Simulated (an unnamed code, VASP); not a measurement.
# Pd (fcc): VASP beside the unnamed code, part 2 of 2

One calculation is typed for both programs; each brings its own data sets. How far apart do they land? The cell is taken from a series of runs on this material, whose earlier steps may have relaxed, scaled, displaced or heated it; both programs get it as it stands.

VASP 6.6.1 and the unnamed code.

So far. Step 2 (VASP: single point, B3LYP): The run ends at a pressure of 15.83 GPa.

**3. The unnamed code: single point, B3LYP**

Level of this step: the unnamed code beside VASP: Kohn-Sham DFT, plane waves, B3LYP (unnamed code).

The unnamed code runs on its PAW soft_1 files.

The same cell, functional (in two slightly different forms), mesh and smearing now go to the unnamed code.

File input.yaml:

```yaml
crystal:
  lattice:
    - [0.0, 1.9377462987, 1.9377462987]
    - [1.9377462987, 0.0, 1.9377462987]
    - [1.9377462987, 1.9377462987, 0.0]
  atoms:
    - { symbol: Pd, position: [0.0, 0.0, 0.0] }
basis:
  ecutwfc: 420
  xc_grid: 2
hamiltonian:
  xc: b3lyp
  pseudopotentials: { kind: paw, paw: { folder: soft_1 } }
kpoints:
  mp_grid: { grid: [10, 10, 10] }
scf:
  occupations: { method: fermi_dirac, width: 0.05 }
  max_iter: 150
output:
  forces: true
  stress: true
checkpoint:
  write: "../Pd.b3lyp.run"
  compress: false
  write_wavefunctions: false
  write_every: 100000
```

Launch:

```sh
$ dft run input.yaml --threads 4 --pin off --max-ram 13189MiB --backend cpu --events-out ev --progress --plain --runs-dir out
```

Numbers of over 12 decimals in the logs are rounded to 6 here.

What it wrote:

```text
Warning: output.stress: scf.convergence.dr2_threshold = 1e-7 eV (the SCF's general default) is looser than the 1e-10 eV advised for a printed stress (1e-10 eV for each atom of the cell: 1). What an SCF threshold leaves in a stress goes as its square root, and in the free energy as the threshold itself, and one threshold admits the most on a small cell: [figures from the program's tests cut] Set scf.convergence.dr2_threshold to 1e-10 eV or tighter. The threshold is an SCF's pass mark: one that does not reach it within its budget of iterations ends unconverged, or closes short of it on a stop that the run arms, and scf.convergence.dr2_threshold's page says what that costs each kind of run
Warning: output.stress: scf.exx.energy_threshold = 1e-6 eV is looser than the 1e-8 eV advised for a stress under a hybrid functional (1e-8 eV for each atom of the cell: 1). Every SCF of the exchange loop can meet its threshold on dr2 while the loop round them stops early: no threshold on dr2 bounds what that leaves in the stress. Set scf.exx.energy_threshold to 1e-8 eV or tighter. The threshold is the loop's pass mark: a loop that does not reach it within its budget of cycles ends unconverged, and scf.exx.energy_threshold's page has the law
Engine: dft, aarch64-unknown-linux-gnu
Pseudopotentials: kind: paw
Pseudopotential: Pd, paw, valence charge 18, recommended cutoff 420 eV (normal), soft_1/Pd.paw
Functional definition: B3LYP
  parameter a0 = 0.2
  parameter ax = 0.72
  parameter ac = 0.81
  exchange = (1 - a0 - ax)*slater_x + ax*b88_x + a0*exact_x
  correlation = (1 - ac)*vwn_rpa_c + ac*lyp_c
Crystal: 1 atoms, lattice volume = 14.552 Å³
Basis set: ecut = 420 eV, 283 PW (Γ), exchange–correlation on 40×40×40 points (8 copies of the dense FFT grid, shifted against one another)
Bands: 13, of which v1, the nominal top of the filled ones, is band 9 counted from 1 (8 counted from 0)
Symmetry: 48 space group operations
Space group: Fm-3m (ITA 225), of the structure as read, at distance tolerance 2.4e-5 Å
k-points: 47 of 1000
Non-local potential: Pd, projectors of the file, l = 0: 2, l = 1: 2, l = 2: 2, l = 3: 1
PAW form: soft (Blöchl's): semilocal exchange-correlation on the pseudo side does not see the compensation charge
PAW frozen core: Pd, regenerated for the run's functional, and the local potential with it (the file was generated under x = pbe(κ = 0.804, μ = 0.219515), c = pbe(β = 0.066725))
PAW one-centre angular grid: Pd, 590 points (default); XC on 64 Gauss nodes
Initial density: superposition of atomic densities (chi_scale 0.1, normalization cell)
Initial wavefunctions: pseudopotential atomic-orbital guess
Functional: x = 0.1 slater + 0.9 b88, c = 0.19 vwn_rpa + 0.81 lyp, warm-up for x = 0.08 slater + 0.72 b88 + 0.2 exact, c = 0.19 vwn_rpa + 0.81 lyp
SCF iter   1: F=—  HF=-6984.168901 eV  |F-HF|=—  |Δ(HF+E_count)|=         —  Δρ=1.45e-1  dr2=3.03e0  ethr=1.00e-1  ⟨swp⟩=5.3  Hψ=1893  notcnv=0
preconditioner: auto → none  [metal: Δε(μ)=0.022 eV  Ē_g=13.882 eV  σ=0.050 eV  W_gap=0.11  n_scr=8 (ndim 8)  ℏωp=30.8 eV  f_vac=0.000  D(μ)=1.67/eV (n_scr^D=14)  sad-step TF]
SCF iter   2: F=—  HF=-6983.423133 eV  |F-HF|=—  |Δ(HF+E_count)|=   7.46e-1  Δρ=5.19e-2  dr2=3.25e-1  ethr=1.68e-2  ⟨swp⟩=2.4  Hψ=1248  notcnv=0
iter 3 solved again at ethr=5.07e-5 eV; its pass at ethr=1.81e-3 eV (dr2=9.12e-3 eV) is discarded
SCF iter   3: F=—  HF=-6983.339269 eV  |F-HF|=—  |Δ(HF+E_count)|=   8.39e-2  Δρ=1.06e-2  dr2=9.22e-3  ethr=5.07e-5  ⟨swp⟩=2.4  Hψ=2585  notcnv=0  defer=4
SCF iter   4: F=—  HF=-6983.342361 eV  |F-HF|=—  |Δ(HF+E_count)|=   3.09e-3  Δρ=2.04e-3  dr2=3.93e-4  ethr=5.07e-5  ⟨swp⟩=2.8  Hψ=1270  notcnv=0  defer=4
SCF iter   5: F=—  HF=-6983.342509 eV  |F-HF|=—  |Δ(HF+E_count)|=   1.49e-4  Δρ=1.67e-4  dr2=1.00e-6  ethr=2.18e-6  ⟨swp⟩=3.1  Hψ=1316  notcnv=0  defer=3
SCF iter   6: F=—  HF=-6983.342509 eV  |F-HF|=—  |Δ(HF+E_count)|=   2.24e-7  Δρ=1.28e-5  dr2=6.17e-9  ethr=5.56e-9  ⟨swp⟩=3.1  Hψ=1496  notcnv=0  defer=1
SCF iter   7: F=—  HF=-6983.342509 eV  |F-HF|=—  |Δ(HF+E_count)|=   1.35e-8  Δρ=3.95e-6  dr2=2.03e-9  ethr=3.43e-11  ⟨swp⟩=3.0  Hψ=1295  notcnv=0  defer=1
SCF iter   8: F=-6983.342509 eV  HF=-6983.342509 eV  |F-HF|=7.09e-11  |Δ(HF+E_count)|=  2.62e-10  Δρ=9.74e-7  dr2=1.24e-10  ethr=1.13e-11  ⟨swp⟩=2.8  Hψ=1132  notcnv=0
SCF 1 converged in 8 iterations: F = -6983.342509 eV  dr2 = 1.24e-10
  greatest PAW one-centre occupation: 0.999 electrons in one spin orbital (limit 2), on the Pd atom at site 0 (counted from 0), in its partial waves of l = 0
Initial density: handed on by an earlier stage of this run
Initial wavefunctions: those handed on with the density
Functional: x = 0.08 slater + 0.72 b88 + 0.2 exact, c = 0.19 vwn_rpa + 0.81 lyp
Frozen-core exchange: fock
iter 1 solved again at ethr=1.13e-4 eV; its pass at ethr=1.00e-1 eV (dr2=2.03e-2 eV) is discarded
[...]
preconditioner: auto → none  [metal: Δε(μ)=0.103 eV  Ē_g=16.611 eV  σ=0.050 eV  W_gap=0.40  n_scr=8 (ndim 8)  ℏωp=30.8 eV  f_vac=0.000  D(μ)=0.48/eV (n_scr^D=0)]
[...]
SCF 2 converged in 6 iterations: F = -6985.147283 eV  dr2 = 1.30e-9
  greatest PAW one-centre occupation: 1.000 electrons in one spin orbital (limit 2), on the Pd atom at site 0 (counted from 0), in its partial waves of l = 0
hybrid outer 1: dexx = +1.098e-2 eV, tail = 9.98e-3 eV
Frozen-core exchange: fock
[...]
preconditioner: auto → none  [insulator: Δε(μ)=0.289 eV  Ē_g=16.569 eV  σ=0.050 eV  W_gap=0.62  n_scr=8 (ndim 8)  ℏωp=30.8 eV  f_vac=0.000  D(μ)=0.40/eV (n_scr^D=0)]
[...]
SCF 3 converged in 4 iterations: F = -6985.160673 eV  dr2 = 1.88e-9
  Residual-converged pass: ⟨swp⟩=3.0  Hψ=1305  notcnv=0  max |occ|·‖R‖ = 2.2e-6 eV (tolerance 2.4e-6 eV)  dr2=1.96e-9  dr2_onsite=7.62e-10  max |Δocc| = 6.3e-11
hybrid outer 2: dexx = +5.455e-4 eV, tail = 4.16e-4 eV, Δε = 3.25e-1 eV (about 1.06e-1 eV left of the loop's levels)
Frozen-core exchange: fock
[...]
preconditioner: auto → none  [insulator: Δε(μ)=0.328 eV  Ē_g=16.559 eV  σ=0.050 eV  W_gap=0.72  n_scr=8 (ndim 8)  ℏωp=30.8 eV  f_vac=0.000  D(μ)=0.44/eV (n_scr^D=0)]
[...]
SCF 4 stopped early in 4 iterations: F = -6985.161689 eV  dr2 = 2.36e-5
hybrid outer 3: dexx = +5.590e-4 eV, tail = inf eV, Δε = 8.22e-2 eV (about 2.74e-2 eV left of the loop's levels)
Frozen-core exchange: fock
[...]
preconditioner: auto → none  [insulator: Δε(μ)=0.373 eV  Ē_g=16.557 eV  σ=0.050 eV  W_gap=0.86  n_scr=8 (ndim 8)  ℏωp=30.8 eV  f_vac=0.000  D(μ)=0.47/eV (n_scr^D=0)]
[...]
Mixer restart at iter 3: flushing history
SCF iter   4: F=—  HF=-6985.161772 eV  |F-HF|=—  |Δ(HF+E_count)|=   1.49e-6  Δρ=2.25e-5  dr2=1.47e-7  ethr=2.13e-10  ⟨swp⟩=2.1  Hψ=1055  notcnv=0  defer=3
SCF iter   5: F=—  HF=-6985.161772 eV  |F-HF|=—  |Δ(HF+E_count)|=   3.82e-7  Δρ=1.68e-5  dr2=4.64e-8  ethr=7.45e-11  ⟨swp⟩=2.2  Hψ=1067  notcnv=0  defer=3
SCF iter   6: F=—  HF=-6985.161772 eV  |F-HF|=—  |Δ(HF+E_count)|=   1.56e-7  Δρ=2.69e-6  dr2=4.26e-9  ethr=3.73e-11  ⟨swp⟩=3.0  Hψ=1146  notcnv=0  defer=3
SCF iter   7: F=—  HF=-6985.161772 eV  |F-HF|=—  |Δ(HF+E_count)|=   1.19e-8  Δρ=3.44e-6  dr2=2.64e-9  ethr=2.26e-12  ⟨swp⟩=3.3  Hψ=1540  notcnv=0  defer=3
SCF iter   8: F=—  HF=-6985.161772 eV  |F-HF|=—  |Δ(HF+E_count)|=   3.96e-9  Δρ=2.96e-6  dr2=1.43e-9  ethr=2.26e-12  ⟨swp⟩=3.7  Hψ=1525  notcnv=0  defer=1
SCF iter   9: F=—  HF=-6985.161772 eV  |F-HF|=—  |Δ(HF+E_count)|=  9.58e-10  Δρ=4.02e-7  dr2=3.95e-11  ethr=2.26e-12  ⟨swp⟩=3.1  Hψ=1339  notcnv=0  defer=2
SCF iter  10: F=-6985.161772 eV  HF=-6985.161772 eV  |F-HF|=0.00e0  |Δ(HF+E_count)|=  8.37e-11  Δρ=3.87e-8  dr2=1.50e-12  ethr=1.00e-12  ⟨swp⟩=2.0  Hψ=1042  notcnv=0
SCF 5 converged in 10 iterations: F = -6985.161772 eV  dr2 = 1.50e-12
  Residual-converged pass: ⟨swp⟩=3.9  Hψ=1569  notcnv=0  max |occ|·‖R‖ = 1.0e-8 eV (tolerance 1.0e-8 eV)  dr2=1.45e-12  dr2_onsite=6.56e-15  max |Δocc| = 1.2e-12
hybrid outer 4: dexx = +5.970e-5 eV, tail = 6.02e-6 eV, Δε = 3.66e-2 eV (about 1.78e-2 eV left of the loop's levels)
Frozen-core exchange: fock
SCF iter   1: F=—  HF=-6985.161772 eV  |F-HF|=—  |Δ(HF+E_count)|=         —  Δρ=5.53e-7  dr2=2.34e-11  ethr=7.41e-10  ⟨swp⟩=3.4  Hψ=1347  notcnv=0
preconditioner: auto → none  [insulator: Δε(μ)=0.358 eV  Ē_g=16.557 eV  σ=0.050 eV  W_gap=0.83  n_scr=8 (ndim 8)  ℏωp=30.8 eV  f_vac=0.000  D(μ)=0.47/eV (n_scr^D=0)]
SCF iter   2: F=-6985.161772 eV  HF=-6985.161772 eV  |F-HF|=0.00e0  |Δ(HF+E_count)|=  6.18e-11  Δρ=3.57e-7  dr2=6.25e-12  ethr=1.00e-12  ⟨swp⟩=2.6  Hψ=1090  notcnv=0
SCF 6 converged in 2 iterations: F = -6985.161772 eV  dr2 = 6.25e-12
  Residual-converged pass: ⟨swp⟩=2.0  Hψ=960  notcnv=0  max |occ|·‖R‖ = 2.4e-6 eV (tolerance 2.4e-6 eV)  dr2=6.33e-12  dr2_onsite=1.02e-12  max |Δocc| = 1.3e-13
hybrid outer 5: dexx = +5.336e-11 eV, tail = 2.00e-11 eV, Δε = 4.79e-5 eV (about 1.11e-5 eV left of the loop's levels), ΔF = 3.29e-31 eV/Å (tail 1.06e-31)
hybrid SCF converged: 5 outer / 26 inner (+8 warm-up), last move |dexx| = 5.34e-11 eV, tail = 2.00e-11 eV
Stability not checked: this state was not tested for a lower state beside it, because the functional holds exact exchange (a hybrid, or Hartree-Fock), whose exchange loop this test does not read (fock_operator; see scf.lower_state_search)
Free energy (F): -6985.161772 eV
Frozen-core exchange: fock
Harris-Foulkes:  -6985.161772 eV  (|F-HF|=0.00e0)
Internal energy: -6985.157398 eV  (E = F + TS)
E sigma→0 (E₀):  -6985.159585 eV
Entropy (-TS):   -0.004374 eV (-4.374 meV/atom)
Fermi energy:    19.534202 eV
--- Per-component energies (eV) ---
  E_band       = -168.392825
  E_kinetic    = 452.639902
  E_local      = -1823.644294  (includes V_loc(G=0)·N_el)
  E_nonlocal   = 371.037827
  E_hartree    = 738.308135
  E_xc         = -113.159879
  E_vxc        = -142.471415  (∫ρ·V_xc dr)
  E_exx        = -62.671631  (= α·E_x^exact, valence–valence)
  E_paw        = -3787.611803  (= ΣΔE_a)
  E_vpaw       = -377.228007  (= ΣTr[D̂ρ^β])
  E_aug_tail   = 0.000211  (compensation charges beyond the density's cutoff)
  E_ewald      = -2759.727353
  E_core_change = -0.328514  (= ΣΔE_core)
  E_smearing   = -0.004374  (= −TS)
  E_closure    = -0.000000  (closes the sum)
  Σ components = -6985.161772   (vs F -6985.161772, Δ=-9.09e-13)
--- Forces (eV/Å), atoms counted from 1 ---
  atom   1  Pd    -0.00000000     0.00000000    -0.00000000
  max |Σ_I F_I| component: 3.94e-31 eV/Å
--- Stress (GPa, compression-positive) ---
       15.394013      -0.000000      -0.000000
        0.000000      15.394013       0.000000
        0.000000      -0.000000      15.394013
  P = ⅓ Tr σ = 15.3940 GPa (153.940 kbar)
--- Band table (eV; the first three rows and the last of 47) ---
  k-point 0: bands = [... 5 lower, 16.0668, 16.0668, 16.0668, 17.6764, 17.6764, 38.4511]
  k-point 1: bands = [... 5 lower, 15.9573, 16.2041, 16.2041, 17.6321, 17.6321, 38.8404]
  k-point 2: bands = [... 5 lower, 15.9663, 16.3803, 16.3803, 17.7330, 17.7330, 37.8470]
  k-point 46: bands = [... 5 lower, 14.8870, 16.4423, 17.8197, 20.3157, 28.8061, 31.6043]
  guard bands above this table: 2 of the run's 13 bands. The solve was not asked for them (output.publish_guard_bands: true or output.eigenvalues: true publishes all)
```

The job ended after 14 s (4 threads of Arm Neoverse V1, shared host; peak memory 1.3 GiB).

The column dr2 measures how far the density is from self-consistency, as an energy; F and HF (Harris–Foulkes) agree once it is small.

The run ends at a pressure of 15.39 GPa.

**4. Differences**

Known differences besides the potentials themselves: exact exchange at q = 0 is treated differently, which shows on coarse meshes; VASP keeps PBE cores, the unnamed code makes them for the functional; the data sets hold 18 valence electrons in the unnamed code (on its PAW soft_1 files) and 10 in VASP; the cutoff is 420 eV in the unnamed code and 400 eV in VASP; VASP's log shows a relativistic correction to its local exchange, the unnamed code's none; VASP takes a coarser grid for exact exchange (PRECFOCK = Fast). Total energies have different zeros and are not compared.

The two programs side by side:

```csv
quantity,unnamed code,VASP,difference
pressure (GPa),15.39,15.83,-0.44
```

**5. Outcome**

```json
{
 "difference in pressure (single point, B3LYP)": "-0.44 GPa"
}
```

What this shows: The difference in pressure is -0.44 GPa (single point, B3LYP), within the 1 GPa picked in this series as the mark of a large difference. The data sets hold unlike numbers of valence electrons (18 in the unnamed code and 10 in VASP), so part of the differences may come from the potentials. How closely two codes agree says nothing of how well the functional describes the real material.

[Lines on the potential files, build, host, timing and source positions are cut from VASP's logs without a mark.]

[Logs are printed without paths, hosts, clocks, repeated set-up lines and the standing remarks that a program may print on its own settings, such as how far it seeks lower states.]

[Hosts, paths, dates, database ids (printed as entryN), source tags and the programs' standing remarks are cut or masked in the printed files.]

[VASP runs that did not converge can be left out without a line of their own.]
